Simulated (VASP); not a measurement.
# SrMg (Fm-3m) in VASP: a series of runs

The runs below take SrMg through single point, with r2SCAN.

All numbers are computed with VASP 6.6.1; they aren't measurements. Logs are shortened: lines on timing, memory, paths and dates and some standing lists are left out, and cuts for length are marked.

### Step 1. Starting point

It takes space group Fm-3m (No. 225, cubic). The conventional cell has a = 6.999 Å, b = 6.999 Å, c = 6.999 Å, α = 90.00°, β = 90.00°, γ = 90.00°. Sr (site symmetry m-3m) is surrounded by 6 Mg at 3.50 Å. Around Mg (site symmetry m-3m) lie 6 Sr at 3.50 Å.

The cell comes from a database or a generator and needn't be the stable form of this composition.

### Step 2. Single point, r2SCAN

POSCAR

```
SrMg
1.0
    0.0000000000      3.4995140000      3.4995140000
    3.4995140000      0.0000000000      3.4995140000
    3.4995140000      3.4995140000      0.0000000000
Sr Mg
1 1
Direct
    0.5000000000      0.5000000000      0.5000000000
    0.0000000000      0.0000000000      0.0000000000
```

INCAR.step1

```
PREC = Accurate
ENCUT = 520
ISMEAR = -1
SIGMA = 0.1
LREAL = False
LASPH = True
NELM = 100
NBANDS = 13
GGA = PE
ALGO = Normal
EDIFF = 1E-4
LWAVE = True
LCHARG = False
```

INCAR.step2

```
PREC = Accurate
ENCUT = 520
EDIFF = 1E-7
ISMEAR = -1
SIGMA = 0.1
LREAL = False
LASPH = True
NELM = 100
ALGO = Normal
ISIF = 2
LWAVE = False
LCHARG = False
METAGGA = R2SCAN
LMIXTAU = True
NBANDS = 13
ISTART = 1
```

KPOINTS

```
Automatic mesh
0
Gamma
  4 4 4
```

Potentials or basis: VASP PAW PBE potentials, release 64 (Sr_sv, Mg).

The run is started by

```sh
$ cat potpaw_PBE.64/Sr_sv/POTCAR potpaw_PBE.64/Mg/POTCAR > POTCAR
$ cp INCAR.step1 INCAR
$ mpirun -np 1 vasp_std > vasp.out
$ cp INCAR.step2 INCAR
$ mpirun -np 1 vasp_std > vasp.out
```

OUTCAR:

```text
PREC = Accurate
   ENCUT = 520
   EDIFF = 1E-7
   ISMEAR = -1
   LREAL = False
   LASPH = True
   NELM = 100
   ISIF = 2
   METAGGA = R2SCAN
   ISTART = 1

 ion  position               nearest neighbor table
   1  0.500  0.500  0.500-   2 3.50   2 3.50   2 3.50   2 3.50   2 3.50   2 3.50
   2  0.000  0.000  0.000-   1 3.50   1 3.50   1 3.50   1 3.50   1 3.50   1 3.50

  LATTYP: Found a face centered cubic cell.
 ALAT       =     6.9990280000

  Lattice vectors:

 A1 = (   0.0000000000,   3.4995140000,   3.4995140000)
 A2 = (   3.4995140000,   0.0000000000,   3.4995140000)
 A3 = (   3.4995140000,   3.4995140000,   0.0000000000)

Analysis of symmetry for initial positions (statically):
=====================================================================
 Subroutine PRICEL returns:
 Original cell was already a primitive cell.

 Routine SETGRP: Setting up the symmetry group for a
 face centered cubic supercell.

 Subroutine GETGRP returns: Found 48 space group operations
 (whereof 48 operations were pure point group operations)
 out of a pool of 48 trial point group operations.

The static configuration has the point symmetry O_h .

Analysis of symmetry for dynamics (positions and initial velocities):
=====================================================================
 Subroutine PRICEL returns:
 Original cell was already a primitive cell.

 Routine SETGRP: Setting up the symmetry group for a
 face centered cubic supercell.

 Subroutine GETGRP returns: Found 48 space group operations
 (whereof 48 operations were pure point group operations)
 out of a pool of 48 trial point group operations.

The dynamic configuration has the point symmetry O_h .

 Subroutine INISYM returns: Found 48 space group operations
 (whereof 48 operations are pure point group operations),
 and found     1 'primitive' translations

----------------------------------------------------------------------------------------

                                     Primitive cell

  volume of cell :      85.7143

  direct lattice vectors                    reciprocal lattice vectors
     0.000000000  3.499514000  3.499514000    -0.142876982  0.142876982  0.142876982
     3.499514000  0.000000000  3.499514000     0.142876982 -0.142876982  0.142876982
     3.499514000  3.499514000  0.000000000     0.142876982  0.142876982 -0.142876982

  length of vectors
     4.949060161  4.949060161  4.949060161     0.247470193  0.247470193  0.247470193

  position of ions in fractional coordinates (direct lattice)
     0.500000000  0.500000000  0.500000000
     0.000000000  0.000000000  0.000000000

  ion indices of the primitive-cell ions
   primitive index   ion index
                 1           1
                 2           2

----------------------------------------------------------------------------------------

 KPOINTS: Automatic mesh

Automatic generation of k-mesh.
 Grid dimensions read from file:
 generate k-points for:    4    4    4

 Generating k-lattice:

  Cartesian coordinates                     Fractional coordinates (reciprocal lattice)
    -0.035719246  0.035719246  0.035719246     0.250000000  0.000000000  0.000000000
     0.035719246 -0.035719246  0.035719246     0.000000000  0.250000000  0.000000000
     0.035719246  0.035719246 -0.035719246     0.000000000  0.000000000  0.250000000

  Length of vectors
     0.061867548  0.061867548  0.061867548

  Shift w.r.t. Gamma in fractional coordinates (k-lattice)
     0.000000000  0.000000000  0.000000000

 Subroutine IBZKPT returns following result:
 ===========================================

 Found      8 irreducible k-points:

 Following reciprocal coordinates:
            Coordinates               Weight
  0.000000  0.000000  0.000000      1.000000
  0.250000  0.000000  0.000000      8.000000
  0.500000  0.000000  0.000000      4.000000
  0.250000  0.250000  0.000000      6.000000
  0.500000  0.250000  0.000000     24.000000
 -0.250000  0.250000  0.000000     12.000000
  0.500000  0.500000  0.000000      3.000000
 -0.250000  0.500000  0.250000      6.000000
   k-points           NKPTS =      8   k-points in BZ     NKDIM =      8   number of bands    NBANDS=     13
   number of dos      NEDOS =    301   number of ions     NIONS =      2
   total plane-waves  NPLWV =  64000
   dimension x,y,z NGX =    40 NGY =   40 NGZ =   40
   dimension x,y,z NGXF=    80 NGYF=   80 NGZF=   80
   ions per type =               1   1
   NGX,Y,Z   is equivalent  to a cutoff of  13.44, 13.44, 13.44 a.u.
   NGXF,Y,Z  is equivalent  to a cutoff of  26.87, 26.87, 26.87 a.u.
 SYSTEM =  unknown system
   PREC   = accura    normal or accurate (medium, high low for compatibility)
   ISTART =      1    job   : 0-new  1-cont  2-samecut
   ICHARG =      0    charge: 1-file 2-atom 10-const
   ISPIN  =      1    spin polarized calculation?
   LNONCOLLINEAR =      F non collinear calculations
   LSORBIT =      F    spin-orbit coupling
   LASPH  =      T    aspherical Exc in radial PAW
   ENCUT  =  520.0 eV  38.22 Ry    6.18 a.u.   9.20  9.20  9.20*2*pi/ulx,y,z
   NELM   =    100;   NELMIN=  2; NELMDL=  0     # of ELM steps
   EDIFF  = 0.1E-06   stopping-criterion for ELM
   LREAL  =      F    real-space projection
   EDIFFG = 0.1E-05   stopping-criterion for IOM
   NSW    =      0    number of steps for IOM
   IBRION =     -1    ionic relax: 0-MD 1-quasi-New 2-CG
   NFREE  =      0    steps in history (QN), initial steepest desc. (CG)
   ISIF   =      2    stress and relaxation
   ISYM   =      2    0-nonsym 1-usesym 2-fastsym
   POTIM  = 0.5000    time-step for ionic-motion
   TEBEG  =    0.0;   TEEND  =   0.0 temperature during run
   PSTRESS=    0.0 pullay stress
   NELECT =      12.0000    total number of electrons
   NUPDOWN=      -1.0000    fix difference up-down
   EMIN   =  10.00;   EMAX   =-10.00  energy-range for DOS
   EFERMI =   0.00;   METHOD = LEGACY
   ISMEAR =    -1;   SIGMA  =   0.10  broadening in eV -4-tet -1-fermi 0-gaus
   EFERMI_NEDOS =   21; number of points for ismear=-14 and -15
   IALGO  =     38    algorithm
   IMIX   =      4    mixing-type and parameters
     AMIX     =   0.40;   BMIX     =  1.00
     AMIX_MAG =   1.60;   BMIX_MAG =  1.00
  volume/ion in A,a.u.               =      42.86       289.21
  Fermi-wavevector in a.u.,A,eV,Ry     =   0.850062  1.606385  9.831654  0.722606
  Thomas-Fermi vector in A             =   1.965981
   LORBIT       =      0    0 simple, 1 ext, 2 COOP (PROOUT), +10 PAW based schemes
   METAGGA = R2SCAN    functional components
   LHFCALC =     F    Hartree Fock is set to
   AEXX    =    0.0000 exact exchange contribution
   IVDW    =     0    specifies the selected vdW correction
   LEPSILON=     F    determine dielectric tensor
   LRPA    =     F    only Hartree local field effects (RPA)
 non-spin polarized calculation
  energy-cutoff  :      520.00
  volume of cell :       85.71
 maximum number of plane-waves:      2332
 NGX is ok and might be reduce to    40
   NGX = 19   NGY = 19   NGZ = 19

 number of electron      12.0000000 magnetization

 Free energy of the ion-electron system (eV)
  ---------------------------------------------------
  ext. energy  EPLUGINS =         0.00000000
  ---------------------------------------------------
  free energy    TOTEN  =       -18.71632357 eV

  energy without entropy =      -18.64302980  energy(sigma->0) =      -18.67967668

 E-fermi :   1.3171     XC(G=0):  -7.8596

 val. band max:        0.9340881519   @ k =  -0.2500   0.2500   0.0000
 cond. band min:       1.3508584785   @ k =  -0.2500   0.2500   0.0000
 fundamental gap:      0.4167703266
 Fermi energy:         1.3171010306

 k-point     1 :       0.0000    0.0000    0.0000
  band No.  band energies     occupation
      1     -36.4833      2.00000
      2     -17.8318      2.00000
      3     -17.8318      2.00000
      4     -17.8318      2.00000
      5      -3.4303      2.00000
      6       3.5044      0.00000
      7       3.5044      0.00000
      8       3.5044      0.00000
      9       4.2520      0.00000
     10       4.2520      0.00000
     11       5.2774      0.00000
     12       5.2774      0.00000
     13       5.2774      0.00000

 k-point     2 :       0.2500    0.0000    0.0000
  band No.  band energies     occupation
      1     -36.4823      2.00000
      2     -17.8567      2.00000
      3     -17.8352      2.00000
      4     -17.8352      2.00000
      5      -2.7489      2.00000
      6       1.6789      0.05228
      7       2.9239      0.00000
      8       2.9239      0.00000
      9       4.3123      0.00000
     10       4.3123      0.00000
     11       4.9361      0.00000
     12       7.0590      0.00000
     13       7.0590      0.00000

 k-point     3 :       0.5000    0.0000    0.0000
  band No.  band energies     occupation
      1     -36.4813      2.00000
      2     -17.8813      2.00000
      3     -17.8386      2.00000
      4     -17.8386      2.00000
      5      -1.1725      2.00000
      6      -0.5633      2.00000
      7       2.4061      0.00004
      8       2.4061      0.00004
      9       5.5612      0.00000
     10       5.5612      0.00000
     11       5.5804      0.00000
     12       5.5810      0.00000
     13       6.7648      0.00000
[... 49 lines left out ...]
 k-point     7 :       0.5000    0.5000    0.0000
  band No.  band energies     occupation
      1     -36.4807      2.00000
      2     -17.8767      2.00000
      3     -17.8499      2.00000
      4     -17.8499      2.00000
      5      -1.1713      2.00000
      6       0.4840      1.99952
      7       1.8804      0.00713
      8       3.1561      0.00000
      9       3.1561      0.00000
     10       4.4873      0.00000
     11       5.0853      0.00000
     12       6.0332      0.00000
     13       6.0332      0.00000

 k-point     8 :      -0.2500    0.5000    0.2500
  band No.  band energies     occupation
      1     -36.4807      2.00000
      2     -17.8633      2.00000
      3     -17.8633      2.00000
      4     -17.8507      2.00000
      5      -0.8181      2.00000
      6       0.9006      1.96943
      7       0.9006      1.96943
      8       1.6025      0.10893
      9       4.8634      0.00000
     10       5.0352      0.00000
     11       5.0352      0.00000
     12       6.0419      0.00000
     13       6.5581      0.00000

------------------------ aborting loop because EDIFF is reached ----------------------------------------

  FORCE on cell =-STRESS in cart. coord.  units (eV):
  Direction    XX          YY          ZZ          XY          YZ          ZX
  --------------------------------------------------------------------------------------
  -------------------------------------------------------------------------------------
  Total        0.1438642      0.1438642      0.1438642      0.0000000     -0.0000000      0.0000000
  in kB        2.6891188      2.6891188      2.6891188      0.0000000     -0.0000000      0.0000000
  external PRESSURE =       2.6891188 kB  Pullay stress =       0.0000000 kB

 VOLUME and BASIS-vectors are now :
 -----------------------------------------------------------------------------
  energy-cutoff  :      520.00
  volume of cell :       85.71
      direct lattice vectors                 reciprocal lattice vectors
     0.000000000  3.499514000  3.499514000    -0.142876982  0.142876982  0.142876982
     3.499514000  0.000000000  3.499514000     0.142876982 -0.142876982  0.142876982
     3.499514000  3.499514000  0.000000000     0.142876982  0.142876982 -0.142876982

 POSITION                                       TOTAL-FORCE (eV/Angst)
 -----------------------------------------------------------------------------------
      3.49951      3.49951      3.49951        -0.000000      0.000000      0.000000
      0.00000      0.00000      0.00000         0.000000     -0.000000     -0.000000
 -----------------------------------------------------------------------------------
    total drift:                               -0.000000     -0.000000      0.000000

  FREE ENERGIE OF THE ION-ELECTRON SYSTEM (eV)
  ---------------------------------------------------
  free  energy   TOTEN  =       -18.7163235747 eV

  energy  without entropy=      -18.6430297951  energy(sigma->0) =      -18.67967668
```

Wall time 73 s (1 thread of Intel Xeon Platinum 8488C (Sapphire Rapids), shared host); peak memory 0.25 GiB.

Results:

```yaml
Free_energy: -18.7163 eV
Pressure: 0.3 GPa
Band_gap_on_the_k_mesh: none (metal or under the smearing width)
```

Caveat: the k mesh is coarse (spacing up to 0.39 Å⁻¹), so the values aren't converged; the PAW data sets were made with another functional, which shifts forces and pressure a little.

### Step 3. Single point, r2SCAN

This run uses another cell than the first one, of 53.46 Å³/atom, 1.247 times its volume.

POSCAR

```
SrMg
1.0
    0.0000000000      3.4995140000      3.4995140000
    3.4995140000      0.0000000000      3.4995140000
    4.0768642692      4.0768642692     -0.5773502692
Sr Mg
1 1
Direct
    0.5330629400      0.5330629400      0.4008111801
    0.0000000000      0.0000000000      0.0000000000
```

INCAR.step1

```
SYSTEM = SrMg
PREC = Accurate
ENCUT = 520
ISMEAR = -1
SIGMA = 0.1
LREAL = .False.
LASPH = .True.
NELM = 100
NBANDS = 13
GGA = PE
ALGO = Normal
EDIFF = 1E-4
LWAVE = .True.
LCHARG = .False.
```

INCAR.step2

```
SYSTEM = SrMg
PREC = Accurate
ENCUT = 520
EDIFF = 1E-7
ISMEAR = -1
SIGMA = 0.1
LREAL = .False.
LASPH = .True.
NELM = 100
ALGO = Normal
ISIF = 2
LWAVE = .False.
LCHARG = .False.
METAGGA = R2SCAN
LMIXTAU = .True.
NBANDS = 13
ISTART = 1
```

KPOINTS

```
regular mesh
0
Gamma
  4 4 4
  0 0 0
```

Potentials or basis: VASP PAW PBE potentials, release 64 (Sr_sv, Mg).

The run is started by

```sh
$ cat potpaw_PBE.64/Sr_sv/POTCAR potpaw_PBE.64/Mg/POTCAR > POTCAR
$ cp INCAR.step1 INCAR
$ mpirun -np 1 vasp_std > vasp.out
$ cp INCAR.step2 INCAR
$ mpirun -np 1 vasp_std > vasp.out
```

It took 1.9 min on 1 thread of Intel Xeon Platinum 8488C (Sapphire Rapids), shared host; peak memory 0.28 GiB.

Results (log left out):

* Free energy: -18.4650 eV
* Largest force: 0.603 eV/Å
* Band gap on the k mesh: none (metal or under the smearing width)

Forces in eV/Å, atoms in the order of the input:
```
Sr   0.348  0.348 -0.348
Mg  -0.348 -0.348  0.348
```

Levels at points of the mesh, in eV from the Fermi level:
```
           k point  band 2  band 3  band 4  band 5  band 6  band 7  band 8  band 9  band 10  band 11
(0.00, 0.00, 0.00)  -19.75  -19.70  -19.70   -4.36    0.84    2.12    2.12    2.19     2.75     2.75
(0.50, 0.00, 0.00)  -19.75  -19.73  -19.71   -2.35   -1.54    0.47    1.37    2.66     2.82     4.01
(0.50, 0.50, 0.00)  -19.75  -19.73  -19.71   -2.39   -0.82    0.37    1.10    2.00     2.26     3.35
(0.00, 0.00, 0.50)  -19.76  -19.70  -19.70   -3.16   -2.04    1.54    1.54    3.18     3.38     3.38
```

Caveat: the k mesh is coarse (spacing up to 0.38 Å⁻¹), so the values aren't converged; the PAW data sets were made with another functional, which shifts forces and pressure a little.
